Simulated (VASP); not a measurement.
Li15Pt8 (a cell with a defect), 23 atoms in the cell. The cell holds a defect, 23 atoms: a = 8.396 Å, b = 8.396 Å, c = 5.307 Å, α = 90.00°, β = 90.00°, γ = 120.00°. 

```yaml
Program: VASP 6.6.1
Task: single point
Functional: PBE
Potentials_or_basis: VASP PAW PBE potentials, release 64 (Li_sv, Pt)
Cutoff: 520 eV
k_mesh: 2 × 2 × 3
Occupations: gaussian, width 0.1 eV
Spin: no spin polarisation
Dipole_correction: no
Further_INCAR_settings: LREAL = Auto; ALGO = Fast; EDIFF = 1e-07; NBANDS = 80
```

Potentials or basis: VASP PAW PBE potentials, release 64 (Li_sv, Pt).

Launch:

```sh
$ cat potpaw_PBE.64/Li_sv/POTCAR potpaw_PBE.64/Pt/POTCAR > POTCAR
$ mpirun -np 1 vasp_std > vasp.out
```

Hardware: 1 thread of Intel(R) Xeon(R) Platinum 8488C (Sapphire Rapids), on a shared host.

How long does it take, and how much memory?

Wall time 23 min on 1 thread of Intel(R) Xeon(R) Platinum 8488C (Sapphire Rapids) (shared host), peak memory 0.47 GiB. Counts: scf iterations 52, k points 8.
